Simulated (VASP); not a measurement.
# Lattice of Ti3Sn across functionals and dispersion corrections, part 3 of 3

How much does the cell of Ti3Sn depend on the functional? The start is a computed cell from the Materials Project.

VASP 6.6.1, plane waves and PAW; the level of theory is named at each step.

So far. Step 3 (Relaxation with PBEsol): It ends at 17.33 Å³/atom, -2.8 % from the start, with -0.08 GPa left. The conventional cell has a = 5.694, b = 10.382 and c = 4.689 Å. Step 4 (Relaxation with r2SCAN): It ends at 17.85 Å³/atom, +0.1 % from the start, with 0.02 GPa left. The conventional cell has a = 5.742, b = 10.490 and c = 4.741 Å.

## (5) Relaxation with r2SCAN + rVV10

This step: r2SCAN with rVV10; plane waves and PAW (Ti_sv, Sn_d) (VASP 6.6.1).

LUSE_VDW switches on a nonlocal correlation term for dispersion.

The input, INCAR:

```
SYSTEM = Ti3Sn
PREC = Accurate
ENCUT = 520
EDIFF = 1E-06
NELM = 100
ISMEAR = -1
SIGMA = 0.05
LREAL = .FALSE.
ALGO = Normal
METAGGA = R2SCAN
LUSE_VDW = .TRUE.
IVDW_NL = 2
BPARAM = 11.95
CPARAM = 0.0093
LASPH = .TRUE.
NBANDS = 62
LORBIT = 11
LWAVE = .FALSE.
LCHARG = .FALSE.
KPAR = 8
IBRION = 2
NSW = 60
ISIF = 3
EDIFFG = -0.01
```

The input, POSCAR:

```
Ti3Sn
1.0
    2.8663782700     -5.2485497200      0.0000000000
    2.8663782700      5.2485497200      0.0000000000
    0.0000000000      0.0000000000      4.7414388800
Ti Sn
6 2
Direct
    0.1790675500      0.8209324500      0.7500000000
    0.8209324500      0.1790675500      0.2500000000
    0.1679894900      0.3144041700      0.7500000000
    0.3144041700      0.1679894900      0.2500000000
    0.8320105100      0.6855958300      0.2500000000
    0.6855958300      0.8320105100      0.7500000000
    0.6673000700      0.3326999300      0.7500000000
    0.3326999300      0.6673000700      0.2500000000
```

The input, KPOINTS:

```
Automatic mesh
0
Gamma
4 4 4
0 0 0
```

PAW data sets: Ti_sv and Sn_d (PBE family, release 64).

Launch:

```console
$ mpirun -np 8 vasp_std
```

The log of the run:

```text
[banner, memory and clock lines left out]
running    8 mpi-ranks, on    1 nodes
[...]
[... a notice as in an earlier step ...]

|                                                                             |
|               ----> ADVICE to this user running VASP <----                  |
|                                                                             |
|     You have switched on vdW-DFT.                                           |
|     This routine was written and supplied by Jiri Klimes. We recommend      |
|     that you carefully read and cite the following publications:            |
|       J. Klimes, D.R. Bowler, A. Michelides                                 |
|          J. Phys.: Cond Matt. 22 022201 (2010)                              |
|       J. Klimes, D.R. Bowler, A. Michelides                                 |
|          Phys. Rev. B. 83, 195131 (2011)                                    |
|     and references therein.                                                 |
|                                                                             |

 [... a notice as in an earlier step ...]

 LDA part: xc-table for (None), standard interpolation
 POSCAR, INCAR and KPOINTS ok, starting setup
[...]
entering main loop
       N       E                     dE             d eps       ncg     rms          rms(c)
Total rVV10 correction in eV:      2.4317835   101.2758673
Total rVV10 correction in eV:      2.4317835   101.2758673
Total rVV10 correction in eV:      2.4317835   101.2758673
Total rVV10 correction in eV:      2.4317835   101.2758673
Total rVV10 correction in eV:      2.4317835   101.2758673
Total rVV10 correction in eV:      2.4317835   101.2758673
Total rVV10 correction in eV:      2.4317835   101.2758673
Total rVV10 correction in eV:      2.4317835   101.2758673
DAV:   1     0.137301792948E+04    0.13730E+04   -0.49959E+04  2626   0.235E+03
DAV:   2     0.860965384231E+02   -0.12869E+04   -0.12640E+04  2604   0.701E+02
DAV:   3    -0.120132698824E+03   -0.20623E+03   -0.19919E+03  3228   0.242E+02
DAV:   4    -0.154465629404E+03   -0.34333E+02   -0.33526E+02  3872   0.808E+01
DAV:   5    -0.157572932324E+03   -0.31073E+01   -0.30927E+01  4136   0.205E+01    0.260E+01
Total rVV10 correction in eV:      2.2969653   101.2758645
Total rVV10 correction in eV:      2.2969653   101.2758645
Total rVV10 correction in eV:      2.2969653   101.2758645
Total rVV10 correction in eV:      2.2969653   101.2758645
Total rVV10 correction in eV:      2.2969653   101.2758645
Total rVV10 correction in eV:      2.2969653   101.2758645
Total rVV10 correction in eV:      2.2969653   101.2758645
Total rVV10 correction in eV:      2.2969653   101.2758645
DAV:   6    -0.127304161518E+03    0.30269E+02   -0.58178E+01  3232   0.530E+01    0.502E+00
[...]
Total rVV10 correction in eV:      2.2688244   101.2758642
Total rVV10 correction in eV:      2.2688244   101.2758642
Total rVV10 correction in eV:      2.2688244   101.2758642
Total rVV10 correction in eV:      2.2688273   101.2758642
Total rVV10 correction in eV:      2.2688273   101.2758642
Total rVV10 correction in eV:      2.2688273   101.2758642
Total rVV10 correction in eV:      2.2688273   101.2758642
Total rVV10 correction in eV:      2.2688273   101.2758642
Total rVV10 correction in eV:      2.2688273   101.2758642
Total rVV10 correction in eV:      2.2688273   101.2758642
Total rVV10 correction in eV:      2.2688273   101.2758642
   1 F= -.12764212E+03 E0= -.12762182E+03  d E =-.127642E+03
[... from here on, the cycles between the ionic steps are left out ...]
   2 F= -.12764228E+03 E0= -.12762264E+03  d E =-.158198E-03
   3 F= -.12764531E+03 E0= -.12762535E+03  d E =-.318891E-02
   4 F= -.12764549E+03 E0= -.12762559E+03  d E =-.186975E-03
   5 F= -.12764560E+03 E0= -.12762578E+03  d E =-.294934E-03
[...]
N       E                     dE             d eps       ncg     rms          rms(c)
Total rVV10 correction in eV:      2.2621444   101.2758645
Total rVV10 correction in eV:      2.2621444   101.2758645
Total rVV10 correction in eV:      2.2621444   101.2758645
Total rVV10 correction in eV:      2.2621444   101.2758645
Total rVV10 correction in eV:      2.2621444   101.2758645
Total rVV10 correction in eV:      2.2621444   101.2758645
Total rVV10 correction in eV:      2.2621444   101.2758645
Total rVV10 correction in eV:      2.2621444   101.2758645
DAV:   1    -0.127644431186E+03    0.11723E-02   -0.57019E-02  2978   0.295E+00    0.104E-01
Total rVV10 correction in eV:      2.2622573   101.2758645
Total rVV10 correction in eV:      2.2622573   101.2758645
Total rVV10 correction in eV:      2.2622573   101.2758645
Total rVV10 correction in eV:      2.2622573   101.2758645
Total rVV10 correction in eV:      2.2622573   101.2758645
Total rVV10 correction in eV:      2.2622573   101.2758645
Total rVV10 correction in eV:      2.2622573   101.2758645
Total rVV10 correction in eV:      2.2622573   101.2758645
DAV:   2    -0.127645712838E+03   -0.12817E-02   -0.14177E-02  2656   0.680E-01    0.687E-02
 hard stop encountered!  aborting job ...
|                                                                             |
|           W    W    AA    RRRRR   N    N  II  N    N   GGGG   !!!           |
|           W    W   A  A   R    R  NN   N  II  NN   N  G    G  !!!           |
|           W    W  A    A  R    R  N N  N  II  N N  N  G       !!!           |
|           W WW W  AAAAAA  RRRRR   N  N N  II  N  N N  G  GGG   !            |
|           WW  WW  A    A  R   R   N   NN  II  N   NN  G    G                |
|           W    W  A    A  R    R  N    N  II  N    N   GGGG   !!!           |
|                                                                             |
|     The electronic self-consistency was not achieved in the given           |
|     number of steps (NELM). The forces and other quantities evaluated       |
|     might not be reliable so examine the results carefully. If you find     |
|     spurious results, we suggest increasing NELM, if you were close to      |
|     convergence or switching to a different ALGO or adjusting the           |
|     density mixing parameters otherwise.                                    |
|                                                                             |

 soft stop encountered!  aborting job ...
```

Run time: 31 min. Hardware: 8 MPI ranks of Intel Xeon Platinum 8175M at 2.50GHz (Skylake/Cascade Lake), shared host.

The run was stopped at its time limit, by a STOPCAR file.

By then 5 ionic steps had been finished.

More ranks or a longer limit would be the way on, or going on from the last geometry.

## (6) Relaxation with r2SCAN + D4

This step: r2SCAN with D4; plane waves and PAW (Ti_sv, Sn_d) (VASP 6.6.1).

A dispersion term adds the long-range attraction that semilocal functionals lack. D4 lets the coefficients depend on atomic charges too.

INCAR: that of step 5 with these lines changed.

```diff
@@ -10,6 +10,7 @@
 METAGGA = R2SCAN
-LUSE_VDW = .TRUE.
-IVDW_NL = 2
-BPARAM = 11.95
-CPARAM = 0.0093
+IVDW = 13
+VDW_S6 = 1
+VDW_S8 = 0.6018749
+VDW_A1 = 0.51559235
+VDW_A2 = 5.77342911
 LASPH = .TRUE.
```

POSCAR is that of step 5.

KPOINTS is that of step 5.

Launch:

```console
$ mpirun -np 8 vasp_std
```

The log of the run:

```text
[... set-up lines as in an earlier step ...]
 entering main loop
       N       E                     dE             d eps       ncg     rms          rms(c)
[... 15 cycles as in an earlier step ...]
   1 F= -.13068275E+03 E0= -.13066244E+03  d E =-.130683E+03
[... from here on, the cycles between the ionic steps are left out ...]
   2 F= -.13068305E+03 E0= -.13066326E+03  d E =-.296135E-03
   3 F= -.13068474E+03 E0= -.13066470E+03  d E =-.198603E-02
   4 F= -.13068474E+03 E0= -.13066470E+03  d E =-.198755E-02
   5 F= -.13068491E+03 E0= -.13066492E+03  d E =-.164650E-03
   6 F= -.13068501E+03 E0= -.13066510E+03  d E =-.264582E-03
   7 F= -.13068510E+03 E0= -.13066520E+03  d E =-.960414E-04
   8 F= -.13068511E+03 E0= -.13066522E+03  d E =-.107109E-03
[...]
reached required accuracy - stopping structural energy minimisation
```

Run time: 16 min. Hardware: 8 MPI ranks; peak memory 3.4 GiB.

Parts of OUTCAR (step 6):

```text
  Edisp (eV):   -0.77495

  Total       0.02128    -0.02170    -0.01689     0.00000    -0.00000     0.00000
  in kB       0.24029    -0.24508    -0.19074     0.00000    -0.00000     0.00000
  external pressure =       -0.07 kB  Pullay stress =        0.00 kB

 POSITION                                       TOTAL-FORCE (eV/Angst)
 -----------------------------------------------------------------------------------
      2.86443      3.36320      3.54846         0.000000      0.008745     -0.000000
      2.86443     -3.36320      1.18282         0.000000     -0.008745      0.000000
      1.38619      0.77068      3.54846        -0.005455     -0.000082      0.000000
      1.38619     -0.77068      1.18282        -0.005455      0.000082     -0.000000
      4.34266     -0.77068      1.18282         0.005455      0.000082     -0.000000
      4.34266      0.77068      3.54846         0.005455     -0.000082      0.000000
      2.86443     -1.75168      3.54846         0.000000     -0.002653      0.000000
      2.86443      1.75168      1.18282         0.000000      0.002653     -0.000000
 -----------------------------------------------------------------------------------
    total drift:                                0.000000     -0.000000      0.000000

  FREE ENERGIE OF THE ION-ELECTRON SYSTEM (eV)
  ---------------------------------------------------
  free  energy   TOTEN  =      -130.6851125467 eV

  energy  without entropy=     -130.6453199696  energy(sigma->0) =     -130.66521626

[... 2 parts as in an earlier step ...]

[... 2 further parts left out ...]
[key lines of the parts left out:]
E-fermi :   9.5635
```

Dispersion corrections of this kind ignore metallic screening and tend to overbind metals.

It ends at 17.73 Å³/atom, -0.6 % from the start, with -0.01 GPa left. The conventional cell has a = 5.729, b = 10.468 and c = 4.731 Å. Against plain r2SCAN, the dispersion term moves a by -0.2 %, b by -0.2 % and c by -0.2 %.

## (7) Relaxation with rev-vdW-DF2

This step: rev-vdW-DF2; plane waves and PAW (Ti_sv, Sn_d) (VASP 6.6.1).

rev-vdW-DF2 revises the exchange of vdW-DF2 for solids.

INCAR: that of step 6 with these lines changed.

```diff
@@ -9,8 +9,8 @@
 ALGO = Normal
-METAGGA = R2SCAN
-IVDW = 13
-VDW_S6 = 1
-VDW_S8 = 0.6018749
-VDW_A1 = 0.51559235
-VDW_A2 = 5.77342911
+GGA = MK
+AGGAC = 0
+LUSE_VDW = .TRUE.
+PARAM1 = 0.1234
+PARAM2 = 0.711357
+ZAB_VDW = -1.8867
 LASPH = .TRUE.
```

POSCAR is that of step 6.

KPOINTS is that of step 6.

Launch:

```console
$ mpirun -np 8 vasp_std
```

The log of the run:

```text
[banner, memory and clock lines left out]
running    8 mpi-ranks, on    1 nodes
[...]
[... a notice as in an earlier step ...]

 [... a notice as in an earlier step ...]

 [... a notice as in an earlier step ...]

 LDA part: xc-table for (Slater+PW92), standard interpolation
 POSCAR, INCAR and KPOINTS ok, starting setup
[...]
entering main loop
       N       E                     dE             d eps       ncg     rms          rms(c)
DAV:   1     0.142521142746E+04    0.14252E+04   -0.48841E+04  2620   0.229E+03
DAV:   2     0.185061683418E+03   -0.12401E+04   -0.12177E+04  2604   0.681E+02
DAV:   3    -0.991174940798E+01   -0.19497E+03   -0.18825E+03  3194   0.233E+02
DAV:   4    -0.405005696757E+02   -0.30589E+02   -0.29837E+02  3856   0.764E+01
[...]
DAV:  14    -0.363737542549E+02   -0.12071E-05   -0.19425E-05  3472   0.283E-02    0.869E-03
DAV:  15    -0.363737526892E+02    0.15656E-05   -0.78261E-06  2728   0.179E-02    0.267E-03
DAV:  16    -0.363737529353E+02   -0.24609E-06   -0.75405E-07  1912   0.734E-03
   1 F= -.36373753E+02 E0= -.36349626E+02  d E =-.363738E+02
[... from here on, the cycles between the ionic steps are left out ...]
   2 F= -.36376165E+02 E0= -.36352891E+02  d E =-.241164E-02
   3 F= -.36382058E+02 E0= -.36358409E+02  d E =-.830509E-02
   4 F= -.36382778E+02 E0= -.36359040E+02  d E =-.719909E-03
   5 F= -.36383064E+02 E0= -.36358995E+02  d E =-.100602E-02
   6 F= -.36383261E+02 E0= -.36359331E+02  d E =-.120341E-02
   7 F= -.36383394E+02 E0= -.36359445E+02  d E =-.132342E-03
   8 F= -.36383441E+02 E0= -.36359468E+02  d E =-.179216E-03
   9 F= -.36383485E+02 E0= -.36359447E+02  d E =-.444720E-04
 trial-energy change:   -0.000044  1 .order   -0.000055   -0.000118    0.000008
 step:   1.3236(harm=  1.4015)  dis= 0.00110  next Energy=   -36.383486 (dE=-0.450E-04)
 reached required accuracy - stopping structural energy minimisation
```

Run time: 25 min. Hardware: 8 MPI ranks; peak memory 6.6 GiB.

OUTCAR, selected parts (step 7):

```text
  Total       -0.0520851     -0.0513421     -0.0115877      0.0000000     -0.0000000      0.0000000
  in kB       -0.5915905     -0.5831509     -0.1316152      0.0000000     -0.0000000      0.0000000
  external PRESSURE =      -0.4354522 kB  Pullay stress =       0.0000000 kB

 POSITION                                       TOTAL-FORCE (eV/Angst)
 -----------------------------------------------------------------------------------
      2.86301      3.36819      3.53895         0.000000      0.000147      0.000000
      2.86301     -3.36819      1.17965         0.000000     -0.000147     -0.000000
      1.37786      0.76747      3.53895        -0.000478      0.002763      0.000000
      1.37786     -0.76747      1.17965        -0.000478     -0.002763     -0.000000
      4.34816     -0.76747      1.17965         0.000478     -0.002763     -0.000000
      4.34816      0.76747      3.53895         0.000478      0.002763      0.000000
      2.86301     -1.74635      3.53895         0.000000     -0.005142     -0.000000
      2.86301      1.74635      1.17965         0.000000      0.005142      0.000000
 -----------------------------------------------------------------------------------
    total drift:                                0.000000     -0.000000     -0.000000

  FREE ENERGIE OF THE ION-ELECTRON SYSTEM (eV)
  ---------------------------------------------------
  free  energy   TOTEN  =       -36.3834851247 eV

  energy  without entropy=      -36.3354082349  energy(sigma->0) =      -36.35944668

[... 2 parts as in an earlier step ...]

[... 2 further parts left out ...]
[key lines of the parts left out:]
E-fermi :   9.4569
```

It ends at 17.63 Å³/atom, -1.1 % from the start, with -0.04 GPa left. The conventional cell has a = 5.726, b = 10.442 and c = 4.719 Å.

## (8) The cells as a table

This step: relaxed cells at several levels; plane waves and PAW (VASP 6.6.1).

No new run; the numbers come from the runs before.

Lengths are those of the conventional cell; cost is the wall time of each run, as given at its step, times its ranks, without the set-up around it. Results by level, by row:

| level | volume (Å³/atom) | change from the start (%) | a (Å) | b (Å) | c (Å) | cost (core minutes) |
| --- | --- | --- | --- | --- | --- | --- |
| LDA | 16.81 | -5.7 | 5.625 | 10.29 | 4.647 | 31.6 |
| PBEsol | 17.33 | -2.8 | 5.694 | 10.38 | 4.689 | 47.6 |
| r2SCAN | 17.85 | 0.1 | 5.742 | 10.49 | 4.741 | 99.9 |
| r2SCAN + D4 | 17.73 | -0.6 | 5.729 | 10.47 | 4.731 | 125 |
| rev-vdW-DF2 | 17.63 | -1.1 | 5.726 | 10.44 | 4.719 | 204 |

## (9) Results

```json
{"volume, LDA": "16.81 Å³/atom", "volume, PBEsol": "17.33 Å³/atom", "volume, r2SCAN": "17.85 Å³/atom", "volume, r2SCAN + D4": "17.73 Å³/atom", "volume, rev-vdW-DF2": "17.63 Å³/atom"}
```

In words: For Ti3Sn the levels give volumes between 16.81 Å³/atom (LDA) and 17.85 Å³/atom (r2SCAN), a spread of 6.2 %, while the cost of the finished runs spans a factor of 6.4. The costs hold the number of ionic steps as well as the price of the functional. Adding D4 to r2SCAN changes the volume by -0.6 % (a by -0.2 %, b by -0.2 % and c by -0.2 %). Pairwise corrections of the D and TS kind ignore the screening in a metal, so they may overbind here. Within 0.02 Å all end in space group Cmcm; the runs can't lower the symmetry of the start. The k-sampling is coarse for a metal, so the Fermi level, pressures and the shape of the cell carry errors. Not obtained: r2SCAN + rVV10, because the run hit its time limit. Each is a single relaxation on the plane waves of the start cell, so larger changes of volume carry a basis-set error that was not tested here. Zero-point and thermal expansion are not included.

[Lines on the potential files, build, host, timing and source positions are cut from VASP's logs without a mark.]

[Logs are printed without paths, hosts, clocks, repeated set-up lines and the standing remarks that a program may print on its own settings, such as how far it seeks lower states.]

[Hosts, paths, dates, database ids (printed as entryN), source tags and the programs' standing remarks are cut or masked in the printed files.]

[A measured line is paired with the nearest computed mode of its activity, which favours agreement.]

[In band tables of VASP the shares of atoms and orbitals are scaled to a sum of 1 inside the atoms' spheres.]
